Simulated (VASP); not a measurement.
# MgTi5 (P-6m2) in VASP: notebook

Runs on MgTi5. Level: PBEsol+D3(BJ). Tasks: single point.

All numbers are computed with VASP 6.6.1; they aren't measurements. Logs are shortened: lines on timing, memory, paths and dates and some standing lists are left out, and cuts for length are marked.

**1. The cell of the first run**

Symmetry: P-6m2, No. 187, hexagonal system. The conventional cell has a = 2.959 Å, b = 2.959 Å, c = 14.323 Å, α = 90.00°, β = 90.00°, γ = 120.00°. Within 3.9 Å of Mg (site symmetry -6m2) lie 6 Mg at 2.96 Å and 6 Ti at 3.09 Å. Within 3.7 Å of Ti (site symmetry 3m) lie 9 Ti at 2.82 to 2.96 Å and 3 Mg at 3.09 Å. Ti (site symmetry 3m) has 12 Ti at 2.82 to 2.96 Å within 3.7 Å. Within 3.8 Å of Ti (site symmetry -6m2) lie 12 Ti at 2.90 to 2.96 Å.

**2. Single point, PBEsol+D3(BJ)**

Input file INCAR:

```
SYSTEM = MgTi5
  ALGO = Normal
  EDIFF = 1E-6
  ENCUT = 520
  GGA = PS
  ISIF = 2
  ISMEAR = 0
  IVDW = 12
  LASPH = .TRUE.
  LCHARG = .FALSE.
  LREAL = .FALSE.
  LWAVE = .FALSE.
  NBANDS = 40
  NELM = 80
  PREC = Accurate
  SIGMA = 0.1
```

Input file KPOINTS:

```
k-points
0
G
  8 8 2
  0 0 0
```

Input file POSCAR:

```
MgTi5
1.0
    2.9587458300      0.0000000000      0.0000000000
   -1.4793729100      2.5623490500      0.0000000000
    0.0000000000      0.0000000000     14.3233950000
Mg Ti
1 5
Direct
    0.0000000000      0.0000000000      0.0000000000
    0.3333333333      0.6666666667      0.8205980000
    0.0000000000      0.0000000000      0.6637480000
    0.3333333333      0.6666666667      0.5000000000
    0.0000000000      0.0000000000      0.3362520000
    0.3333333333      0.6666666667      0.1794020000
```

Potentials or basis: VASP PAW PBE potentials, release 64 (Mg, Ti_sv).

Launch:

```console
cat potpaw_PBE.64/Mg/POTCAR potpaw_PBE.64/Ti_sv/POTCAR > POTCAR
mpirun -np 1 vasp_std > vasp.out
```

OUTCAR:

```text
SYSTEM = MgTi5
   EDIFF = 1E-6
   ENCUT = 520
   GGA = PS
   ISIF = 2
   ISMEAR = 0
   IVDW = 12
   LASPH = .TRUE.
   LREAL = .FALSE.
   NELM = 80
   PREC = Accurate
 IVDW          = 12

 ion  position               nearest neighbor table
   1  0.000  0.000  0.000-   2 3.09   6 3.09   2 3.09   6 3.09   2 3.09   6 3.09
   2  0.333  0.667  0.821-   3 2.82   3 2.82   3 2.82   1 3.09   1 3.09   1 3.09
   3  0.000  0.000  0.664-   2 2.82   2 2.82   2 2.82   4 2.90   4 2.90   4 2.90
   4  0.333  0.667  0.500-   3 2.90   5 2.90   3 2.90   5 2.90   3 2.90   5 2.90
   5  0.000  0.000  0.336-   6 2.82   6 2.82   6 2.82   4 2.90   4 2.90   4 2.90
   6  0.333  0.667  0.179-   5 2.82   5 2.82   5 2.82   1 3.09   1 3.09   1 3.09

  LATTYP: Found a hexagonal cell.
 ALAT       =     2.9587458300
 C/A-ratio  =     4.8410359737

  Lattice vectors:

 A1 = (   2.9587458300,   0.0000000000,   0.0000000000)
 A2 = (  -1.4793729100,   2.5623490500,   0.0000000000)
 A3 = (   0.0000000000,   0.0000000000,  14.3233950000)

Analysis of symmetry for initial positions (statically):
=====================================================================
 Subroutine PRICEL returns:
 Original cell was already a primitive cell.

 Routine SETGRP: Setting up the symmetry group for a
 hexagonal supercell.

 Subroutine GETGRP returns: Found 12 space group operations
 (whereof 12 operations were pure point group operations)
 out of a pool of 24 trial point group operations.

The static configuration has the point symmetry D_3h.

Analysis of symmetry for dynamics (positions and initial velocities):
=====================================================================
 Subroutine PRICEL returns:
 Original cell was already a primitive cell.

 Routine SETGRP: Setting up the symmetry group for a
 hexagonal supercell.

 Subroutine GETGRP returns: Found 12 space group operations
 (whereof 12 operations were pure point group operations)
 out of a pool of 24 trial point group operations.

The dynamic configuration has the point symmetry D_3h.

 Subroutine INISYM returns: Found 12 space group operations
 (whereof 12 operations are pure point group operations),
 and found     1 'primitive' translations

----------------------------------------------------------------------------------------

                                     Primitive cell

  volume of cell :     108.5905

  direct lattice vectors                    reciprocal lattice vectors
     2.958745830  0.000000000  0.000000000     0.337981042  0.195133445  0.000000000
    -1.479372910  2.562349050  0.000000000     0.000000000  0.390266892  0.000000000
     0.000000000  0.000000000 14.323395000     0.000000000  0.000000000  0.069815850

  length of vectors
     2.958745830  2.958745826 14.323395000     0.390266891  0.390266892  0.069815850

  position of ions in fractional coordinates (direct lattice)
     0.000000000  0.000000000  0.000000000
     0.333333333  0.666666667  0.820598000
     0.000000000  0.000000000  0.663748000
     0.333333333  0.666666667  0.500000000
     0.000000000  0.000000000  0.336252000
     0.333333333  0.666666667  0.179402000

  ion indices of the primitive-cell ions
   primitive index   ion index
                 1           1
                 2           2
                 3           3
                 4           4
                 5           5
                 6           6

----------------------------------------------------------------------------------------

 KPOINTS: k-points

Automatic generation of k-mesh.
 Grid dimensions read from file:
 generate k-points for:    8    8    2

 Generating k-lattice:

  Cartesian coordinates                     Fractional coordinates (reciprocal lattice)
     0.042247630  0.024391681  0.000000000     0.125000000 -0.000000000  0.000000000
     0.000000000  0.048783362  0.000000000     0.000000000  0.125000000  0.000000000
     0.000000000  0.000000000  0.034907925     0.000000000  0.000000000  0.500000000

  Length of vectors
     0.048783361  0.048783362  0.034907925

  Shift w.r.t. Gamma in fractional coordinates (k-lattice)
     0.000000000  0.000000000  0.000000000

 Subroutine IBZKPT returns following result:
 ===========================================

 Found     20 irreducible k-points:

 Following reciprocal coordinates:
            Coordinates               Weight
  0.000000  0.000000  0.000000      1.000000
  0.125000 -0.000000  0.000000      6.000000
  0.250000 -0.000000  0.000000      6.000000
  0.375000 -0.000000  0.000000      6.000000
  0.500000 -0.000000  0.000000      3.000000
  0.125000  0.125000  0.000000      6.000000
[... 12 lines left out ...]
  0.250000  0.250000  0.500000      6.000000
  0.375000  0.250000  0.500000      6.000000
   k-points           NKPTS =     20   k-points in BZ     NKDIM =     20   number of bands    NBANDS=     40
   number of dos      NEDOS =    301   number of ions     NIONS =      6
   total plane-waves  NPLWV =  62208
   dimension x,y,z NGX =    24 NGY =   24 NGZ =  108
   dimension x,y,z NGXF=    48 NGYF=   48 NGZF=  216
   ions per type =               1   5
   NGX,Y,Z   is equivalent  to a cutoff of  13.49, 13.49, 12.54 a.u.
   NGXF,Y,Z  is equivalent  to a cutoff of  26.97, 26.97, 25.07 a.u.
 SYSTEM =  MgTi5
   PREC   = accura    normal or accurate (medium, high low for compatibility)
   ISTART =      0    job   : 0-new  1-cont  2-samecut
   ICHARG =      2    charge: 1-file 2-atom 10-const
   ISPIN  =      1    spin polarized calculation?
   LNONCOLLINEAR =      F non collinear calculations
   LSORBIT =      F    spin-orbit coupling
   LASPH  =      T    aspherical Exc in radial PAW
   ENCUT  =  520.0 eV  38.22 Ry    6.18 a.u.   5.50  5.50 26.63*2*pi/ulx,y,z
   NELM   =     80;   NELMIN=  2; NELMDL= -5     # of ELM steps
   EDIFF  = 0.1E-05   stopping-criterion for ELM
   LREAL  =      F    real-space projection
   EDIFFG = 0.1E-04   stopping-criterion for IOM
   NSW    =      0    number of steps for IOM
   IBRION =     -1    ionic relax: 0-MD 1-quasi-New 2-CG
   NFREE  =      0    steps in history (QN), initial steepest desc. (CG)
   ISIF   =      2    stress and relaxation
   ISYM   =      2    0-nonsym 1-usesym 2-fastsym
   POTIM  = 0.5000    time-step for ionic-motion
   TEBEG  =    0.0;   TEEND  =   0.0 temperature during run
   PSTRESS=    0.0 pullay stress
   NELECT =      62.0000    total number of electrons
   NUPDOWN=      -1.0000    fix difference up-down
   EMIN   =  10.00;   EMAX   =-10.00  energy-range for DOS
   EFERMI =   0.00;   METHOD = LEGACY
   ISMEAR =     0;   SIGMA  =   0.10  broadening in eV -4-tet -1-fermi 0-gaus
   EFERMI_NEDOS =   21; number of points for ismear=-14 and -15
   IALGO  =     38    algorithm
   IMIX   =      4    mixing-type and parameters
     AMIX     =   0.40;   BMIX     =  1.00
     AMIX_MAG =   1.60;   BMIX_MAG =  1.00
  volume/ion in A,a.u.               =      18.10       122.13
  Fermi-wavevector in a.u.,A,eV,Ry     =   1.358130  2.566494 25.096188  1.844518
  Thomas-Fermi vector in A             =   2.484990
   LORBIT       =      0    0 simple, 1 ext, 2 COOP (PROOUT), +10 PAW based schemes
   GGA     = PS    functional components
   LHFCALC =     F    Hartree Fock is set to
   AEXX    =    0.0000 exact exchange contribution
   IVDW    =    12    specifies the selected vdW correction
   LEPSILON=     F    determine dielectric tensor
   LRPA    =     F    only Hartree local field effects (RPA)
 non-spin polarized calculation
 Gauss-broadening in eV      SIGMA  =   0.10
  energy-cutoff  :      520.00
  volume of cell :      108.59
 maximum number of plane-waves:      2993
 NGX is ok and might be reduce to    24
   NGX = 11   NGY = 11   NGZ = 53

 number of electron      62.0000003 magnetization

 Free energy of the ion-electron system (eV)
  ---------------------------------------------------
  ext. energy  EPLUGINS =         0.00000000
  ---------------------------------------------------
  free energy    TOTEN  =       -43.00307279 eV

  energy without entropy =      -42.97037182  energy(sigma->0) =      -42.98672230

 E-fermi :   7.0215     XC(G=0): -11.0697

 val. band max:        7.0055595931   @ k =   0.1250  -0.0000   0.5000
 cond. band min:       7.0224245571   @ k =   0.1250   0.1250   0.0000
 fundamental gap:      0.0168649640
 Fermi energy:         7.0214719884

 k-point     1 :       0.0000    0.0000    0.0000
  band No.  band energies     occupation
      1     -49.5878      2.00000
      2     -49.5815      2.00000
      3     -49.5287      2.00000
      4     -49.4763      2.00000
      5     -49.4479      2.00000
      6     -26.2308      2.00000
[... 32 lines left out ...]
     39       7.9829      0.00000
     40       8.2259      0.00000

 k-point     2 :       0.1250   -0.0000    0.0000
  band No.  band energies     occupation
      1     -49.5748      2.00000
      2     -49.5694      2.00000
      3     -49.5184      2.00000
      4     -49.4690      2.00000
      5     -49.4422      2.00000
      6     -26.2029      2.00000
[... 32 lines left out ...]
     39       8.1557      0.00000
     40       8.2232      0.00000

 k-point     3 :       0.2500   -0.0000    0.0000
  band No.  band energies     occupation
      1     -49.5427      2.00000
      2     -49.5397      2.00000
      3     -49.4927      2.00000
      4     -49.4518      2.00000
      5     -49.4297      2.00000
      6     -26.1329      2.00000
[... 32 lines left out ...]
     39       8.5035      0.00000
     40       8.6438      0.00000

 k-point     4 :       0.3750   -0.0000    0.0000
  band No.  band energies     occupation
      1     -49.5097      2.00000
      2     -49.5088      2.00000
      3     -49.4642      2.00000
      4     -49.4355      2.00000
      5     -49.4206      2.00000
      6     -26.1217      2.00000
[... 32 lines left out ...]
     39       8.7534      0.00000
     40       9.0841      0.00000
[... 600 lines left out ...]
     39       8.8301      0.00000
     40       9.1178      0.00000

 k-point    19 :       0.2500    0.2500    0.5000
  band No.  band energies     occupation
      1     -49.4959      2.00000
      2     -49.4957      2.00000
      3     -49.4501      2.00000
      4     -49.4292      2.00000
      5     -49.4192      2.00000
      6     -26.0906      2.00000
[... 32 lines left out ...]
     39       8.5400      0.00000
     40       8.9494      0.00000

 k-point    20 :       0.3750    0.2500    0.5000
  band No.  band energies     occupation
      1     -49.4861      2.00000
      2     -49.4861      2.00000
      3     -49.4365      2.00000
      4     -49.4249      2.00000
      5     -49.4218      2.00000
      6     -26.0924      2.00000
[... 32 lines left out ...]
     39       8.7464      0.00000
     40       9.1848      0.00000

------------------------ aborting loop because EDIFF is reached ----------------------------------------

 Edisp (eV)   -3.18885

 E8    (eV) :    -2.2177

  FORCE on cell =-STRESS in cart. coord.  units (eV):
  Direction    XX          YY          ZZ          XY          YZ          ZX
  --------------------------------------------------------------------------------------
  -------------------------------------------------------------------------------------
  Total      -5.93373    -5.93373    -5.60136    -0.00000     0.00000     0.00000
  in kB     -87.54808   -87.54808   -82.64413    -0.00000     0.00000     0.00000
  external pressure =      -85.91 kB  Pullay stress =        0.00 kB

 VOLUME and BASIS-vectors are now :
 -----------------------------------------------------------------------------
  energy-cutoff  :      520.00
  volume of cell :      108.59
      direct lattice vectors                 reciprocal lattice vectors
     2.958745830  0.000000000  0.000000000     0.337981042  0.195133445  0.000000000
    -1.479372910  2.562349050  0.000000000     0.000000000  0.390266892  0.000000000
     0.000000000  0.000000000 14.323395000     0.000000000  0.000000000  0.069815850

 POSITION                                       TOTAL-FORCE (eV/Angst)
 -----------------------------------------------------------------------------------
      0.00000      0.00000      0.00000        -0.000000      0.000000      0.000000
      0.00000      1.70823     11.75375         0.000000     -0.000000     -0.298947
      0.00000      0.00000      9.50712        -0.000000     -0.000000      0.056114
      0.00000      1.70823      7.16170         0.000000     -0.000000      0.000000
      0.00000      0.00000      4.81627        -0.000000      0.000000     -0.056114
      0.00000      1.70823      2.56965         0.000000      0.000000      0.298947
 -----------------------------------------------------------------------------------
    total drift:                                0.000001     -0.000000     -0.000000

  FREE ENERGIE OF THE ION-ELECTRON SYSTEM (eV)
  ---------------------------------------------------
  free  energy   TOTEN  =       -46.1919264983 eV

  energy  without entropy=      -46.1592255269  energy(sigma->0) =      -46.17557601
```

Wall time 3.5 min (1 thread of Intel Xeon 8259CL, shared host); peak memory 0.28 GiB.

Results:

```
Free energy                : -46.1919 eV
Pressure                   : -8.6 GPa
Largest force              : 0.299 eV/Å
Band gap on the k mesh     : zero (bands 31 and 32 overlap by 0.96 eV)
Dispersion energy per atom : -0.531 eV
```

Forces on the atoms (eV/Å):
```
Mg   0.000  0.000  0.000
Ti   0.000  0.000 -0.299
Ti   0.000  0.000  0.056
Ti   0.000  0.000  0.000
Ti   0.000  0.000 -0.056
Ti   0.000  0.000  0.299
```

Levels at points of the mesh, in eV from the Fermi level:
```tsv
k point	band 28	band 29	band 30	band 31	band 32	band 33	band 34	band 35
(0.00, 0.00, 0.00)	0.32	0.41	0.68	0.68	0.70	0.70	0.81	0.81
(0.50, 0.00, 0.00)	-0.92	-0.92	-0.75	-0.19	-0.15	0.62	0.96	0.99
(0.00, 0.00, 0.50)	0.31	0.35	0.68	0.68	0.70	0.70	0.82	0.82
(0.50, 0.00, 0.50)	-1.11	-0.97	-0.76	-0.20	0.03	0.61	0.92	0.99
```

Caveat: three body term missing; the cell stands under tension; the PAW data sets were made with another functional, which shifts forces and pressure a little.

(Part 1 of 2 ends here.)
